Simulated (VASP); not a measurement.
# YSn3 (Pm-3m) in VASP: a series of runs, part 2 of 2

VASP 6.6.1.

## Step 3: Single point, r2SCAN

This run uses another cell than the first one, of 26.02 Å³/atom.

Input file POSCAR:

```
YSn3
1.0
    4.7035854530      0.0000000000      0.0000000000
    0.0000000000      4.7035854530      0.0000000000
    0.0000000000      0.0000000000      4.7035854530
Y Sn
1 3
Direct
    0.0000000000      0.0000000000      0.0000000000
    0.0000000000      0.5000000000      0.5000000000
    0.5000000000      0.0000000000      0.5000000000
    0.5000000000      0.5000000000      0.0000000000
```

Input file INCAR.step1:

```
SYSTEM = YSn3
PREC = Accurate
ENCUT = 520
ISMEAR = -1
SIGMA = 0.1
LREAL = .FALSE.
LASPH = .TRUE.
NELM = 100
NBANDS = 34
GGA = PE
ALGO = Normal
EDIFF = 1E-4
LWAVE = .TRUE.
LCHARG = .FALSE.
```

Input file INCAR.step2:

```
SYSTEM = YSn3
PREC = Accurate
ENCUT = 520
EDIFF = 1E-7
ISMEAR = -1
SIGMA = 0.1
LREAL = .FALSE.
LASPH = .TRUE.
NELM = 100
ALGO = Normal
ISIF = 2
LWAVE = .FALSE.
LCHARG = .FALSE.
METAGGA = R2SCAN
LMIXTAU = .TRUE.
NBANDS = 34
ISTART = 1
```

Input file KPOINTS:

```
Automatic mesh
0
G
  5 5 5
  0 0 0
```

Potentials or basis: VASP PAW PBE potentials, release 64 (Y_sv, Sn_d).

Started as:

```console
> cat potpaw_PBE.64/Y_sv/POTCAR potpaw_PBE.64/Sn_d/POTCAR > POTCAR
> cp INCAR.step1 INCAR
> mpirun -np 1 vasp_std > vasp.out
> cp INCAR.step2 INCAR
> mpirun -np 1 vasp_std > vasp.out
```

OUTCAR:

```text
SYSTEM = YSn3
   PREC = Accurate
   ENCUT = 520
   EDIFF = 1E-7
   ISMEAR = -1
   LREAL = .FALSE.
   LASPH = .TRUE.
   NELM = 100
   ISIF = 2
   METAGGA = R2SCAN
   ISTART = 1

 ion  position               nearest neighbor table
   1  0.000  0.000  0.000-   2 3.33   3 3.33   4 3.33   2 3.33   3 3.33   2 3.33   4 3.33   2 3.33
                             3 3.33   4 3.33   3 3.33   4 3.33
   2  0.000  0.500  0.500-   1 3.33   3 3.33   4 3.33   1 3.33   4 3.33   1 3.33   3 3.33   1 3.33
                             3 3.33   4 3.33   4 3.33   3 3.33
   3  0.500  0.000  0.500-   1 3.33   2 3.33   4 3.33   1 3.33   4 3.33   2 3.33   4 3.33   4 3.33
                             1 3.33   2 3.33   1 3.33   2 3.33
   4  0.500  0.500  0.000-   1 3.33   2 3.33   3 3.33   2 3.33   3 3.33   1 3.33   3 3.33   3 3.33
                             1 3.33   2 3.33   2 3.33   1 3.33

  LATTYP: Found a simple cubic cell.
 ALAT       =     4.7035854530

  Lattice vectors:

 A1 = (   4.7035854530,   0.0000000000,   0.0000000000)
 A2 = (   0.0000000000,   4.7035854530,   0.0000000000)
 A3 = (   0.0000000000,   0.0000000000,   4.7035854530)

Analysis of symmetry for initial positions (statically):
=====================================================================
 Subroutine PRICEL returns:
 Original cell was already a primitive cell.

 Routine SETGRP: Setting up the symmetry group for a
 simple cubic supercell.

 Subroutine GETGRP returns: Found 48 space group operations
 (whereof 48 operations were pure point group operations)
 out of a pool of 48 trial point group operations.

The static configuration has the point symmetry O_h .

Analysis of symmetry for dynamics (positions and initial velocities):
[... 114 lines left out ...]
   EFERMI =   0.00;   METHOD = LEGACY
   ISMEAR =    -1;   SIGMA  =   0.10  broadening in eV -4-tet -1-fermi 0-gaus
   EFERMI_NEDOS =   21; number of points for ismear=-14 and -15
   IALGO  =     38    algorithm
   IMIX   =      4    mixing-type and parameters
     AMIX     =   0.40;   BMIX     =  1.00
     AMIX_MAG =   1.60;   BMIX_MAG =  1.00
  volume/ion in A,a.u.               =      26.02       175.56
  Fermi-wavevector in a.u.,A,eV,Ry     =   1.307388  2.470605 23.255932  1.709263
  Thomas-Fermi vector in A             =   2.438126
   LORBIT       =      0    0 simple, 1 ext, 2 COOP (PROOUT), +10 PAW based schemes
   METAGGA = R2SCAN    functional components
   LHFCALC =     F    Hartree Fock is set to
   AEXX    =    0.0000 exact exchange contribution
   IVDW    =     0    specifies the selected vdW correction
   LEPSILON=     F    determine dielectric tensor
   LRPA    =     F    only Hartree local field effects (RPA)
 non-spin polarized calculation
  energy-cutoff  :      520.00
  volume of cell :      104.06
 maximum number of plane-waves:      2818
 NGX is ok and might be reduce to    36
   NGX = 17   NGY = 17   NGZ = 17

 number of electron      52.9999956 magnetization

 Free energy of the ion-electron system (eV)
  ---------------------------------------------------
  ext. energy  EPLUGINS =         0.00000000
  ---------------------------------------------------
  free energy    TOTEN  =       -96.15663559 eV

  energy without entropy =      -96.08796670  energy(sigma->0) =      -96.12230115

 E-fermi :   7.6532     XC(G=0): -11.3810

 val. band max:        7.5953283268   @ k =   0.2000   0.0000   0.0000
 cond. band min:       8.0986564486   @ k =   0.2000   0.0000   0.0000
 fundamental gap:      0.5033281218
 Fermi energy:         7.6532117314

 k-point     1 :       0.0000    0.0000    0.0000
  band No.  band energies     occupation
      1     -37.1570      2.00000
      2     -16.4960      2.00000
      3     -16.4960      2.00000
      4     -16.4960      2.00000
      5     -14.4684      2.00000
      6     -14.4684      2.00000
[... 359 lines left out ...]
     33      13.0389      0.00000
     34      13.0392      0.00000

------------------------ aborting loop because EDIFF is reached ----------------------------------------

  FORCE on cell =-STRESS in cart. coord.  units (eV):
  Direction    XX          YY          ZZ          XY          YZ          ZX
  --------------------------------------------------------------------------------------
  -------------------------------------------------------------------------------------
  Total       -0.0248898     -0.0248898     -0.0248898     -0.0000000      0.0000000     -0.0000000
  in kB       -0.3832176     -0.3832176     -0.3832176     -0.0000000      0.0000000     -0.0000000
  external PRESSURE =      -0.3832176 kB  Pullay stress =       0.0000000 kB

 VOLUME and BASIS-vectors are now :
 -----------------------------------------------------------------------------
  energy-cutoff  :      520.00
  volume of cell :      104.06
      direct lattice vectors                 reciprocal lattice vectors
     4.703585453  0.000000000  0.000000000     0.212603770  0.000000000  0.000000000
     0.000000000  4.703585453  0.000000000     0.000000000  0.212603770  0.000000000
     0.000000000  0.000000000  4.703585453     0.000000000  0.000000000  0.212603770

 POSITION                                       TOTAL-FORCE (eV/Angst)
 -----------------------------------------------------------------------------------
      0.00000      0.00000      0.00000         0.000000      0.000000      0.000000
      0.00000      2.35179      2.35179         0.000000      0.000000      0.000000
      2.35179      0.00000      2.35179         0.000000      0.000000      0.000000
      2.35179      2.35179      0.00000         0.000000      0.000000      0.000000
 -----------------------------------------------------------------------------------
    total drift:                                0.000000      0.000000      0.000000

  FREE ENERGIE OF THE ION-ELECTRON SYSTEM (eV)
  ---------------------------------------------------
  free  energy   TOTEN  =       -96.1566355925 eV

  energy  without entropy=      -96.0879666979  energy(sigma->0) =      -96.12230115
```

Run time: 64 s. Hardware: 1 thread of Intel Xeon 6975P-C (Granite Rapids), shared host; peak memory 0.23 GiB.

What came out:

- Free energy: -96.1566 eV
- Pressure: 0.0 GPa
- Band gap on the k mesh: zero (an odd number of electrons rules out a gap without spin polarisation)

Caveat: the PAW data sets were made with another functional, which shifts forces and pressure a little; spin-orbit coupling is left out, which moves the levels of the heavy elements.

## Step 4: Relaxation of cell and atoms, r2SCAN

This run uses another cell than the first one, of 25.40 Å³/atom.

Input file POSCAR:

```
YSn3
1.0
    4.6660000000      0.0000000000      0.0000000000
    0.0000000000      4.6660000000      0.0000000000
    0.0000000000      0.0000000000      4.6660000000
Y Sn
1 3
Direct
    0.0000000000      0.0000000000      0.0000000000
    0.0000000000      0.5000000000      0.5000000000
    0.5000000000      0.0000000000      0.5000000000
    0.5000000000      0.5000000000      0.0000000000
```

Input file INCAR.step1:

```
SYSTEM = YSn3
  PREC = Accurate
  ENCUT = 600
  ISMEAR = -1
  SIGMA = 0.1
  LREAL = .FALSE.
  LASPH = .TRUE.
  NELM = 60
  GGA = PE
  ALGO = Normal
  EDIFF = 1E-4
  LWAVE = .TRUE.
  LCHARG = .FALSE.
```

Input file INCAR.step2:

```
SYSTEM = YSn3
  PREC = Accurate
  ENCUT = 600
  EDIFF = 1E-6
  ISMEAR = -1
  SIGMA = 0.1
  LREAL = .FALSE.
  LASPH = .TRUE.
  NELM = 60
  ALGO = Normal
  ISIF = 3
  LWAVE = .FALSE.
  LCHARG = .FALSE.
  METAGGA = R2SCAN
  LMIXTAU = .TRUE.
  IBRION = 2
  NSW = 80
  EDIFFG = -0.01
  ISTART = 1
```

KPOINTS is that of step 3.

Potentials or basis: VASP PAW PBE potentials, release 64 (Y_sv, Sn_d).

Started as:

```console
> cat potpaw_PBE.64/Y_sv/POTCAR potpaw_PBE.64/Sn_d/POTCAR > POTCAR
> cp INCAR.step1 INCAR
> mpirun -np 1 vasp_std > vasp.out
> cp INCAR.step2 INCAR
> mpirun -np 1 vasp_std > vasp.out
```

OUTCAR:

```text
SYSTEM = YSn3
   PREC = Accurate
   ENCUT = 600
   EDIFF = 1E-6
   ISMEAR = -1
   LREAL = .FALSE.
   LASPH = .TRUE.
   NELM = 60
   ISIF = 3
   METAGGA = R2SCAN
   IBRION = 2
   NSW = 80
   EDIFFG = -0.01
   ISTART = 1

 ion  position               nearest neighbor table
   1  0.000  0.000  0.000-   2 3.30   3 3.30   4 3.30   2 3.30   3 3.30   2 3.30   4 3.30   2 3.30
                             3 3.30   4 3.30   3 3.30   4 3.30
   2  0.000  0.500  0.500-   1 3.30   3 3.30   4 3.30   1 3.30   4 3.30   1 3.30   3 3.30   1 3.30
                             3 3.30   4 3.30   4 3.30   3 3.30
   3  0.500  0.000  0.500-   1 3.30   2 3.30   4 3.30   1 3.30   4 3.30   2 3.30   4 3.30   4 3.30
                             1 3.30   2 3.30   1 3.30   2 3.30
   4  0.500  0.500  0.000-   1 3.30   2 3.30   3 3.30   2 3.30   3 3.30   1 3.30   3 3.30   3 3.30
                             1 3.30   2 3.30   2 3.30   1 3.30

  LATTYP: Found a simple cubic cell.
 ALAT       =     4.6660000000

  Lattice vectors:

 A1 = (   4.6660000000,   0.0000000000,   0.0000000000)
 A2 = (   0.0000000000,   4.6660000000,   0.0000000000)
 A3 = (   0.0000000000,   0.0000000000,   4.6660000000)

Analysis of symmetry for initial positions (statically):
=====================================================================
 Subroutine PRICEL returns:
[... 152 lines left out ...]

 number of electron      52.9999983 magnetization

 Free energy of the ion-electron system (eV)
  ---------------------------------------------------
  ext. energy  EPLUGINS =         0.00000000
  ---------------------------------------------------
  free energy    TOTEN  =       -96.14837597 eV

  energy without entropy =      -96.08139563  energy(sigma->0) =      -96.11488580

------------------------ aborting loop because EDIFF is reached ----------------------------------------

  FORCE on cell =-STRESS in cart. coord.  units (eV):
  Direction    XX          YY          ZZ          XY          YZ          ZX
  --------------------------------------------------------------------------------------
  -------------------------------------------------------------------------------------
  Total        1.0061753      1.0061753      1.0061753      0.0000000     -0.0000000      0.0000000
  in kB       15.8690178     15.8690178     15.8690178      0.0000000     -0.0000000      0.0000000
  external PRESSURE =      15.8690178 kB  Pullay stress =       0.0000000 kB
[... 63 lines left out ...]
--------------------------------------- Ionic step        3  -------------------------------------------

 number of electron      53.0000006 magnetization

 Free energy of the ion-electron system (eV)
  ---------------------------------------------------
  ext. energy  EPLUGINS =         0.00000000
  ---------------------------------------------------
  free energy    TOTEN  =       -96.16026836 eV

  energy without entropy =      -96.09161024  energy(sigma->0) =      -96.12593930

 E-fermi :   7.6544     XC(G=0): -11.3812

 val. band max:        7.5966488433   @ k =   0.2000   0.0000   0.0000
 cond. band min:       8.0996989582   @ k =   0.2000   0.0000   0.0000
 fundamental gap:      0.5030501149
 Fermi energy:         7.6543916769

 k-point     1 :       0.0000    0.0000    0.0000
  band No.  band energies     occupation
      1     -37.1555      2.00000
      2     -16.4945      2.00000
      3     -16.4945      2.00000
      4     -16.4945      2.00000
      5     -14.4678      2.00000
      6     -14.4678      2.00000
[... 360 lines left out ...]
  FREE ENERGIE OF THE ION-ELECTRON SYSTEM (eV)
  ---------------------------------------------------
  free  energy   TOTEN  =       -96.1602683644 eV

  energy  without entropy=      -96.0916102383  energy(sigma->0) =      -96.12593930

 reached required accuracy - stopping structural energy minimisation
```

OUTCAR.step1:

```text
SYSTEM = YSn3
   PREC = Accurate
   ENCUT = 600
   ISMEAR = -1
   LREAL = .FALSE.
   LASPH = .TRUE.
   NELM = 60
[... 554 lines left out ...]
      0.00000      2.33300      2.33300         0.000000      0.000000      0.000000
      2.33300      0.00000      2.33300         0.000000      0.000000      0.000000
      2.33300      2.33300      0.00000         0.000000      0.000000      0.000000
 -----------------------------------------------------------------------------------
    total drift:                               -0.000000     -0.000000     -0.000000

  FREE ENERGIE OF THE ION-ELECTRON SYSTEM (eV)
  ---------------------------------------------------
  free  energy   TOTEN  =       -19.6762317394 eV

  energy  without entropy=      -19.6078701449  energy(sigma->0) =      -19.64205094
```

Wall time 3.4 min (1 thread of Intel Xeon 6975P-C (Granite Rapids), shared host); peak memory 0.29 GiB.

Results:

* Free energy: -96.1603 eV
* Relaxed volume: 26.01 Å³/atom
* Relaxed cell: a = 4.703 Å, b = 4.703 Å, c = 4.703 Å, α = 90.00°, β = 90.00°, γ = 90.00°
* Space group after relaxing (to 0.1 Å): Pm-3m (No. 221)
* Energy gained by relaxing: 3.0 meV/atom
* Ionic steps: 3
* Pressure after relaxing: 0.0 GPa
* Band gap on the k mesh: zero (an odd number of electrons rules out a gap without spin polarisation)

Step by step:
| step | energy change (eV) | largest force (eV/Å) | pressure (GPa) | volume (Å³) |
| --- | --- | --- | --- | --- |
| 1 | 0.0000 | 0.0000 | 1.59 | 101.59 |
| 2 | -0.0089 | 0.0000 | -0.74 | 105.33 |
| 3 | -0.0119 | 0.0000 | 0.01 | 104.05 |

Final structure:
```xyz
4
Lattice="4.7034 0.0000 0.0000 0.0000 4.7034 0.0000 0.0000 0.0000 4.7034" Properties=species:S:1:pos:R:3 pbc="T T T"
Y     0.0000    0.0000    0.0000
Sn    0.0000    2.3517    2.3517
Sn    2.3517    0.0000    2.3517
Sn    2.3517    2.3517    0.0000
```

Caveat: the PAW data sets were made with another functional, which shifts forces and pressure a little; spin-orbit coupling is left out, which moves the levels of the heavy elements. Zero-point motion and thermal expansion aren't in these numbers.

## Step 5: Relaxation of cell and atoms, r2SCAN, target pressure 10 GPa, at which the enthalpy is minimised

This run uses another cell than the first one, of 25.40 Å³/atom.

POSCAR is that of step 4.

Input file INCAR.step1:

```
SYSTEM = YSn3
PREC = Accurate ; ENCUT = 600
ISMEAR = -1 ; SIGMA = 0.1
LREAL = .False. ; LASPH = .True.
NELM = 60 ; GGA = PE
ALGO = Normal ; EDIFF = 1E-4
LWAVE = .True. ; LCHARG = .False.
```

Input file INCAR.step2:

```
SYSTEM = YSn3
PREC = Accurate ; ENCUT = 600
EDIFF = 1E-6 ; ISMEAR = -1
SIGMA = 0.1 ; LREAL = .False.
LASPH = .True. ; NELM = 60
ALGO = Normal ; ISIF = 3
LWAVE = .False. ; LCHARG = .False.
METAGGA = R2SCAN ; LMIXTAU = .True.
IBRION = 2 ; NSW = 80
EDIFFG = -0.01 ; PSTRESS = 100.0
ISTART = 1
```

Input file KPOINTS:

```
regular mesh
0
Gamma
  5 5 5
  0 0 0
```

Started as:

```console
> cat potpaw_PBE.64/Y_sv/POTCAR potpaw_PBE.64/Sn_d/POTCAR > POTCAR
> cp INCAR.step1 INCAR
> mpirun -np 1 vasp_std > vasp.out
> cp INCAR.step2 INCAR
> mpirun -np 1 vasp_std > vasp.out
```

Wall time 5 min (1 thread of Intel Xeon 6975P-C (Granite Rapids), shared host); peak memory 0.29 GiB.

Results (log left out):

```yaml
Free_energy: -95.8248 eV
Relaxed_volume: 23.01 Å³/atom
Relaxed_cell: a = 4.515 Å, b = 4.515 Å, c = 4.515 Å, α = 90.00°, β = 90.00°, γ = 90.00°
Space_group_after_relaxing_to_0.1_Å: Pm-3m (No. 221)
Energy_change_on_relaxing_the_run_minimises_the_enthalpy: +80.9 meV/atom
Ionic_steps: 4
Pressure_after_relaxing: 10.0 GPa
Band_gap_on_the_k_mesh: zero (an odd number of electrons rules out a gap without spin polarisation)
```

Step by step:
```csv
step,energy change (eV),largest force (eV/Å),pressure (GPa),volume (Å³)
1,0.0000,0.0000,1.59,101.59
2,1.2011,0.0000,22.83,83.21
3,0.3124,0.0000,9.83,92.23
4,0.3236,0.0000,10.02,92.05
```

Final structure:
```yaml
crystal:
  lattice:
    - [4.51520, 0.00000, 0.00000]
    - [0.00000, 4.51520, 0.00000]
    - [0.00000, 0.00000, 4.51520]
  atoms:
    - { symbol: Y, position: [0.00000, 0.00000, 0.00000] }
    - { symbol: Sn, position: [0.00000, 0.50000, 0.50000] }
    - { symbol: Sn, position: [0.50000, 0.00000, 0.50000] }
    - { symbol: Sn, position: [0.50000, 0.50000, 0.00000] }
```

Levels at points of the mesh, in eV from the Fermi level:
```csv
k point,band 24,band 25,band 26,band 27,band 28,band 29
"(0.00, 0.00, 0.00)",-3.66,-3.66,1.53,1.53,1.53,1.85
```

Caveat: the cell is relaxed towards a set pressure, so the run minimises the enthalpy, not the energy; the PAW data sets were made with another functional, which shifts forces and pressure a little; spin-orbit coupling is left out, which moves the levels of the heavy elements.

## Step 6: Overview

```tsv
task	cell	cutoff (eV)	gap on the mesh (eV)	pressure (GPa)
single point	a = 4.514 Å, 4 atoms	520	none	10.0
single point	a = 4.704 Å, 4 atoms	520	none	0.0
relaxation of cell and atoms	relaxed from a = 4.666 Å, 4 atoms	600	none	0.0
relaxation of cell and atoms	relaxed to 10 GPa from a = 4.666 Å, 4 atoms	600	none	10.0
```

Alike in all rows: level r2SCAN; potentials or basis VASP PAW PBE potentials, release 64 (Y_sv, Sn_d); no spin polarisation; k mesh 5 × 5 × 5; smearing fermi-dirac 0.1 eV.

Caveats: the PAW data sets were made with another functional, which shifts forces and pressure a little; spin-orbit coupling is left out, which moves the levels of the heavy elements; the cell stands under pressure (at least some runs); the cell is relaxed towards a set pressure, so the run minimises the enthalpy, not the energy (at least some runs).

Absolute energies hang on the potentials; compare differences alone.

The gap in the log of VASP goes by the Fermi energy; the results here count the filled bands.